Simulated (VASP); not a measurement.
# PIr2: pressure against volume, fitted and tested on a withheld row

System: PIr2, 1 P and 2 Ir in the cell, space group Fm-3m. From the study “A VASP study of PIr2 (optB86b-vdW): structure first, properties next”.

Method: optB86b-vdW; plane waves and PAW (P, Ir) (VASP 6.6.1). Settings shared by all rows: PAW datasets (P, Ir), PAW release PBE 64, 7×7×7 k-mesh, ENCUT 400 eV, ISMEAR 0, SIGMA 0.05 eV. Spin-orbit coupling is left out, and with elements this heavy it would split and shift bands near the Fermi level. The k-sampling is coarse for a metal, so the Fermi level, pressures and the shape of the cell carry errors. With an odd electron count and no spin the cell is a metal by construction. No search among competing phases was made, and a listed structure need not be the one stable at ambient conditions. All values are for a static lattice at zero temperature.

Each row is one run; the cell is scaled evenly and the fractional positions agree within 0.0002.

The table, with one value held back:

```
volume (Å³/atom)  pressure (GPa)
          13.594               ?
          13.883           12.90
          14.172            6.05
          14.461           -0.01
          14.751           -5.39
           15.04          -10.16
          15.329          -14.37
```

**Question.** Choose a law, fit it, and give the withheld pressure (volume = 13.594 Å³/atom).

**Law.** The bulk modulus is B = −dP/d ln V, and it changes with volume, so the pressure is fitted as a parabola in u = ln(V/14.461). In symbols, P = c0 + c1 u + c2 u², with pressure in GPa.

**Fit.** Least squares on 6 rows gives c0 = 0.0068691, c1 = -287.01 and c2 = 698.741.

```
volume (Å³/atom)          u  computed      fit  computed − fit
          13.883   -0.04079     12.90   12.877           0.023
          14.172  -0.020187      6.05    6.086          -0.036
          14.461          0     -0.01    0.007          -0.017
          14.751   0.019856     -5.39   -5.416           0.026
           15.04   0.039258    -10.16  -10.184           0.024
          15.329   0.058291    -14.37  -14.349          -0.021
```

At V = 14.461, where u = 0, the slope gives B = −dP/d ln V = 287 GPa. The fit crosses zero pressure at u = 2.4e-5, V = 14.46 Å³/atom.

**Prediction.** At volume = 13.594 Å³/atom, u = -0.061827, so the law predicts 20.423 GPa. The computed value is 20.61 GPa, 0.187 above the prediction (0.9 % of it). The row lies beyond the fitted rows, so this is an extrapolation. The miss is 7.5 times the rms residual of the fit, 0.025.

Wall times in the study that this comes from, which may hold more runs than are used here (VASP, SCF, optB86b-vdW, PIr2, 3 atoms, k-mesh 7×7×7, cutoff 400 eV): 7 runs, 27 to 31 s each, on 2 MPI ranks of AMD EPYC 7R43 (Zen 3), shared host.

[Lines on the potential files, build, host, timing and source positions are cut from VASP's logs without a mark.]

[Logs are printed without paths, hosts, clocks, repeated set-up lines and the standing remarks that a program may print on its own settings, such as how far it seeks lower states.]

[Hosts, paths, dates, database ids (printed as entryN), source tags and the programs' standing remarks are cut or masked in the printed files.]

[A measured line is paired with the nearest computed mode of its activity, which favours agreement.]

[In band tables of VASP the shares of atoms and orbitals are scaled to a sum of 1 inside the atoms' spheres.]
